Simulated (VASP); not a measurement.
# SrAl2H2 (P-3m1) in VASP: notebook, part 2 of 3

VASP 6.6.1.

## 3. Relaxation of cell and atoms, PBEsol, target pressure 20 GPa, at which the enthalpy is minimised

INCAR

```
SYSTEM = SrAl2H2
ALGO = Normal
EDIFF = 1E-6
EDIFFG = -0.01
ENCUT = 600
GGA = PS
IBRION = 2
ISIF = 3
ISMEAR = -1
LASPH = .TRUE.
LCHARG = .FALSE.
LREAL = .FALSE.
LWAVE = .FALSE.
NELM = 60
NSW = 80
PREC = Accurate
PSTRESS = 200.0
SIGMA = 0.15
```

KPOINTS

```
k-points
0
G
  5 5 4
  0 0 0
```

POSCAR

```
SrAl2H2
1.0
    4.5253000000      0.0000000000      0.0000000000
   -2.2626500000      3.9190250000      0.0000000000
    0.0000000000      0.0000000000      4.7214000000
Sr Al H
1 2 2
Direct
    0.0000000000      0.0000000000      0.0000000000
    0.3333333333      0.6666666667      0.4589000000
    0.6666666667      0.3333333333      0.5411000000
    0.3333333333      0.6666666667      0.0976000000
    0.6666666667      0.3333333333      0.9024000000
```

Potentials or basis: VASP PAW PBE potentials, release 64 (Sr_sv, Al, H).

Launch:

```console
$ cat potpaw_PBE.64/Sr_sv/POTCAR potpaw_PBE.64/Al/POTCAR potpaw_PBE.64/H/POTCAR > POTCAR
$ mpirun -np 1 vasp_std > vasp.out
```

OUTCAR:

```text
SYSTEM = SrAl2H2
   EDIFF = 1E-6
   EDIFFG = -0.01
   ENCUT = 600
   GGA = PS
   IBRION = 2
   ISIF = 3
   ISMEAR = -1
   LASPH = .TRUE.
   LREAL = .FALSE.
   NELM = 60
   NSW = 80
   PREC = Accurate
   PSTRESS = 200.0

 ion  position               nearest neighbor table
   1  0.000  0.000  0.000-   4 2.65   5 2.65   5 2.65   4 2.65   5 2.65   4 2.65   2 3.39   3 3.39
                             2 3.39   3 3.39   3 3.39   2 3.39   3 3.65   2 3.65   3 3.65   2 3.65
   2  0.333  0.667  0.459-   4 1.71   3 2.64   3 2.64   3 2.64   1 3.39   1 3.39   1 3.39   1 3.65
                             1 3.65   1 3.65
   3  0.667  0.333  0.541-   5 1.71   2 2.64   2 2.64   2 2.64   1 3.39   1 3.39   1 3.39   1 3.65
                             1 3.65   1 3.65
   4  0.333  0.667  0.098-   2 1.71   1 2.65   1 2.65   1 2.65
   5  0.667  0.333  0.902-   3 1.71   1 2.65   1 2.65   1 2.65

  LATTYP: Found a hexagonal cell.
 ALAT       =     4.5253000000
 C/A-ratio  =     1.0433341436

  Lattice vectors:

 A1 = (   4.5253000000,   0.0000000000,   0.0000000000)
 A2 = (  -2.2626500000,   3.9190250000,   0.0000000000)
 A3 = (   0.0000000000,   0.0000000000,   4.7214000000)

Analysis of symmetry for initial positions (statically):
=====================================================================
 Subroutine PRICEL returns:
 Original cell was already a primitive cell.

 Routine SETGRP: Setting up the symmetry group for a
 hexagonal supercell.

 Subroutine GETGRP returns: Found 12 space group operations
 (whereof 12 operations were pure point group operations)
 out of a pool of 24 trial point group operations.

The static configuration has the point symmetry D_3d.

Analysis of symmetry for dynamics (positions and initial velocities):
=====================================================================
 Subroutine PRICEL returns:
 Original cell was already a primitive cell.

 Routine SETGRP: Setting up the symmetry group for a
 hexagonal supercell.

 Subroutine GETGRP returns: Found 12 space group operations
 (whereof 12 operations were pure point group operations)
 out of a pool of 24 trial point group operations.

The dynamic configuration has the point symmetry D_3d.

 Subroutine INISYM returns: Found 12 space group operations
 (whereof 12 operations are pure point group operations),
 and found     1 'primitive' translations

----------------------------------------------------------------------------------------

                                     Primitive cell

  volume of cell :      83.7329

  direct lattice vectors                    reciprocal lattice vectors
     4.525300000  0.000000000  0.000000000     0.220979825  0.127582753  0.000000000
    -2.262650000  3.919025000  0.000000000     0.000000000  0.255165507  0.000000000
     0.000000000  0.000000000  4.721400000     0.000000000  0.000000000  0.211801584

  length of vectors
     4.525300000  4.525300208  4.721400000     0.255165518  0.255165507  0.211801584

  position of ions in fractional coordinates (direct lattice)
     0.000000000  0.000000000  0.000000000
     0.333333333  0.666666667  0.458900000
     0.666666667  0.333333333  0.541100000
     0.333333333  0.666666667  0.097600000
     0.666666667  0.333333333  0.902400000

  ion indices of the primitive-cell ions
   primitive index   ion index
                 1           1
                 2           2
                 3           3
                 4           4
                 5           5

----------------------------------------------------------------------------------------
[... 30 lines left out ...]
  0.200000  0.200000  0.000000      6.000000
  0.400000  0.200000  0.000000      6.000000
  0.000000  0.000000  0.250000      2.000000
[... 9 lines left out ...]
  0.200000  0.200000  0.500000      6.000000
  0.400000  0.200000  0.500000      6.000000
   k-points           NKPTS =     17   k-points in BZ     NKDIM =     17   number of bands    NBANDS=     13
   number of dos      NEDOS =    301   number of ions     NIONS =      5
   total plane-waves  NPLWV =  51840
   dimension x,y,z NGX =    36 NGY =   36 NGZ =   40
   dimension x,y,z NGXF=    72 NGYF=   72 NGZF=   80
   ions per type =               1   2   2
   NGX,Y,Z   is equivalent  to a cutoff of  13.23, 13.23, 14.08 a.u.
   NGXF,Y,Z  is equivalent  to a cutoff of  26.45, 26.45, 28.17 a.u.
 SYSTEM =  SrAl2H2
   PREC   = accura    normal or accurate (medium, high low for compatibility)
   ISTART =      0    job   : 0-new  1-cont  2-samecut
   ICHARG =      2    charge: 1-file 2-atom 10-const
   ISPIN  =      1    spin polarized calculation?
   LNONCOLLINEAR =      F non collinear calculations
   LSORBIT =      F    spin-orbit coupling
   LASPH  =      T    aspherical Exc in radial PAW
   ENCUT  =  600.0 eV  44.10 Ry    6.64 a.u.   9.04  9.04  9.43*2*pi/ulx,y,z
   NELM   =     60;   NELMIN=  2; NELMDL= -5     # of ELM steps
   EDIFF  = 0.1E-05   stopping-criterion for ELM
   LREAL  =      F    real-space projection
   EDIFFG = -.1E-01   stopping-criterion for IOM
   NSW    =     80    number of steps for IOM
   IBRION =      2    ionic relax: 0-MD 1-quasi-New 2-CG
   NFREE  =      1    steps in history (QN), initial steepest desc. (CG)
   ISIF   =      3    stress and relaxation
   ISYM   =      2    0-nonsym 1-usesym 2-fastsym
   POTIM  = 0.5000    time-step for ionic-motion
   TEBEG  =    0.0;   TEEND  =   0.0 temperature during run
   PSTRESS=  200.0 pullay stress
   NELECT =      18.0000    total number of electrons
   NUPDOWN=      -1.0000    fix difference up-down
   EMIN   =  10.00;   EMAX   =-10.00  energy-range for DOS
   EFERMI =   0.00;   METHOD = LEGACY
   ISMEAR =    -1;   SIGMA  =   0.15  broadening in eV -4-tet -1-fermi 0-gaus
   EFERMI_NEDOS =   21; number of points for ismear=-14 and -15
   IALGO  =     38    algorithm
   IMIX   =      4    mixing-type and parameters
     AMIX     =   0.40;   BMIX     =  1.00
     AMIX_MAG =   1.60;   BMIX_MAG =  1.00
  volume/ion in A,a.u.               =      16.75       113.01
  Fermi-wavevector in a.u.,A,eV,Ry     =   0.980694  1.853243 13.085554  0.961761
  Thomas-Fermi vector in A             =   2.111644
   LORBIT       =      0    0 simple, 1 ext, 2 COOP (PROOUT), +10 PAW based schemes
   GGA     = PS    functional components
   LHFCALC =     F    Hartree Fock is set to
   AEXX    =    0.0000 exact exchange contribution
   IVDW    =     0    specifies the selected vdW correction
   LEPSILON=     F    determine dielectric tensor
   LRPA    =     F    only Hartree local field effects (RPA)
 conjugate gradient relaxation of ions
 non-spin polarized calculation
  energy-cutoff  :      600.00
  volume of cell :       83.73
 maximum number of plane-waves:      2821
   NGX = 19   NGY = 19   NGZ = 19

--------------------------------------- Ionic step        1  -------------------------------------------

 number of electron      17.9999999 magnetization

 Free energy of the ion-electron system (eV)
  ---------------------------------------------------
  ext. energy  EPLUGINS =         0.00000000
  ---------------------------------------------------
  free energy    TOTEN  =       -18.13734608 eV

  energy without entropy =      -18.10109463  energy(sigma->0) =      -18.11922035

 E-fermi :   3.9457     XC(G=0):  -9.2001

 val. band max:        3.9396537195   @ k =   0.4000   0.0000   0.0000
 cond. band min:       4.3971765529   @ k =   0.0000   0.0000   0.0000
 fundamental gap:      0.4575228333
 Fermi energy:         3.9457325791

 k-point     1 :       0.0000    0.0000    0.0000
  band No.  band energies     occupation
      1     -31.6140      2.00000
      2     -13.6727      2.00000
      3     -13.6221      2.00000
      4     -13.6221      2.00000
      5      -4.7409      2.00000
      6      -0.1901      2.00000
      7       0.6808      2.00000
      8       3.4564      1.92621
      9       3.4564      1.92621
     10       4.3972      0.09399
     11       6.7323      0.00000
     12       6.7323      0.00000
     13       7.7794      0.00000
[... 372 lines left out ...]
  energy  without entropy=      -17.2203303749  energy(sigma->0) =      -17.23840218

  enthalpy is  TOTEN    =        -9.1989761470 eV   P V=        8.0574978368

[... ionic steps 4 to 24 ...]

--------------------------------------- Ionic step       25  -------------------------------------------

 number of electron      18.0000000 magnetization

------------------------ aborting loop because EDIFF is reached ----------------------------------------
[... 77 lines left out ...]
--------------------------------------- Ionic step       27  -------------------------------------------

 number of electron      18.0000000 magnetization

 Free energy of the ion-electron system (eV)
  ---------------------------------------------------
  ext. energy  EPLUGINS =         0.00000000
  ---------------------------------------------------
  free energy    TOTEN  =       -17.23151020 eV

  energy without entropy =      -17.18557891  energy(sigma->0) =      -17.20854456

 E-fermi :   6.5969     XC(G=0): -10.5515

 val. band max:        6.3883447280   @ k =   0.2000   0.2000   0.0000
 cond. band min:       6.6706742159   @ k =   0.0000   0.0000   0.5000
 fundamental gap:      0.2823294879
 Fermi energy:         6.5968664690

 k-point     1 :       0.0000    0.0000    0.0000
  band No.  band energies     occupation
      1     -28.3221      2.00000
      2     -10.5388      2.00000
      3     -10.5388      2.00000
      4     -10.3015      2.00000
      5      -3.9437      2.00000
      6       2.1052      2.00000
      7       3.6873      2.00000
      8       4.5830      2.00000
      9       4.5830      2.00000
     10       7.3114      0.01693
     11       9.3147      0.00000
     12       9.3147      0.00000
     13      11.2933      0.00000
[... 290 lines left out ...]
  energy  without entropy=      -17.1855789135  energy(sigma->0) =      -17.20854456

  enthalpy is  TOTEN    =        -9.7152154285 eV   P V=        7.5162947687

 reached required accuracy - stopping structural energy minimisation
```

OSZICAR:

```text
N       E                     dE             d eps       ncg     rms          rms(c)
DAV:   1     0.620329669703E+02    0.62033E+02   -0.83595E+03   442   0.133E+03
DAV:   2    -0.141286414325E+02   -0.76162E+02   -0.73162E+02   522   0.208E+02
DAV:   3    -0.186076260807E+02   -0.44790E+01   -0.44627E+01   707   0.455E+01
DAV:   4    -0.187513326897E+02   -0.14371E+00   -0.14365E+00   616   0.752E+00
[... 227 lines left out ...]
       N       E                     dE             d eps       ncg     rms          rms(c)
DAV:   1    -0.172315254987E+02   -0.36498E-03   -0.17907E-03   467   0.332E-01    0.257E-02
DAV:   2    -0.172315152998E+02    0.10199E-04   -0.27290E-05   552   0.388E-02    0.132E-02
DAV:   3    -0.172315102459E+02    0.50540E-05   -0.10397E-05   502   0.247E-02    0.343E-03
DAV:   4    -0.172315101972E+02    0.48709E-07   -0.29005E-07   271   0.420E-03
  27 F= -.97152154E+01 E0= -.96922498E+01  d E =-.530607E-04
```

Wall time 2.5 min (1 thread of Intel Xeon 6975P-C (Granite Rapids), shared host); peak memory 0.24 GiB.

Results:

```
Free energy                                                : -17.2315 eV
Relaxed volume                                             : 12.04 Å³/atom
Relaxed cell                                               : a = 4.333 Å, b = 4.333 Å, c = 3.703 Å, α = 90.00°, β = 90.00°, γ = 120.00°
Space group after relaxing (to 0.1 Å)                      : P6/mmm (No. 191)
Energy change on relaxing (the run minimises the enthalpy) : +181.2 meV/atom
Ionic steps                                                : 27
Pressure after relaxing                                    : 20.0 GPa
Largest force after relaxing                               : 0.010 eV/Å
```

Forces in eV/Å, atoms in the order of the input:
```
Sr   0.000  0.000  0.000
Al   0.000  0.000  0.010
Al   0.000  0.000 -0.010
H    0.000  0.000  0.003
H    0.000  0.000 -0.003
```

The path:
```
step  energy change (eV)  largest force (eV/Å)  pressure (GPa)  volume (Å³)
   1              0.0000                0.1924           -1.24        83.73
   2              1.6653                1.6399           31.68        59.60
   3              0.8809                1.2251           20.37        64.55
   4              0.8821                0.4107           20.52        63.41
   5              0.9665                0.2799           20.99        62.59
   6              0.8763                0.2123           20.00        62.31
   7              0.8179                0.2151           18.96        61.52
   8              1.3206                0.4862           23.21        59.05
   9              0.8466                0.3975           19.32        61.22
  10              0.8804                0.4584           19.48        60.87
  11              1.0058                0.4884           20.52        60.03
  12              0.9000                0.4951           19.62        60.73
  13              0.9248                0.2641           19.96        60.24
  14              0.9619                0.1542           20.55        59.91
  15              0.9469                0.1592           20.30        60.03
  16              0.9009                0.1370           19.72        60.33
  17              0.8748                0.1161           19.37        60.52
  18              0.9362                0.0947           20.50        60.01
  19              0.9377                0.0944           20.51        60.00
  20              0.9228                0.0708           20.29        60.10
  21              0.8933                0.0314           19.78        60.32
  22              0.8946                0.0291           19.80        60.31
  23              0.9193                0.0271           20.24        60.11
  24              0.9141                0.0276           20.17        60.15
  25              0.9063                0.0159           20.00        60.21
  26              0.9062                0.0157           20.00        60.21
  27              0.9058                0.0096           19.99        60.21
```

Final structure:
```yaml
crystal:
  lattice:
    - [4.33300, 0.00000, 0.00000]
    - [-2.16650, 3.75249, 0.00000]
    - [0.00000, 0.00000, 3.70319]
  atoms:
    - { symbol: Sr, position: [0.00000, 0.00000, 0.00000] }
    - { symbol: Al, position: [0.33333, 0.66667, 0.49931] }
    - { symbol: Al, position: [0.66667, 0.33333, 0.50069] }
    - { symbol: H, position: [0.33333, 0.66667, 0.99957] }
    - { symbol: H, position: [0.66667, 0.33333, 0.00043] }
```

Levels at points of the mesh, in eV from the Fermi level:
| k point | band 6 | band 7 | band 8 | band 9 | band 10 | band 11 | band 12 | band 13 |
| --- | --- | --- | --- | --- | --- | --- | --- | --- |
| (0.00, 0.00, 0.00) | -4.49 | -2.91 | -2.01 | -2.01 | 0.71 | 2.72 | 2.72 | 4.70 |
| (0.00, 0.00, 0.50) | -6.98 | -3.76 | 0.07 | 0.07 | 0.15 | 0.15 | 0.78 | 0.78 |

Caveat: the cell is relaxed towards a set pressure, so the run minimises the enthalpy, not the energy; the volume moved by over 15 % at a fixed basis, so the end points are rough; the PAW data sets were made with another functional, which shifts forces and pressure a little.

[end of part 2 of 3]
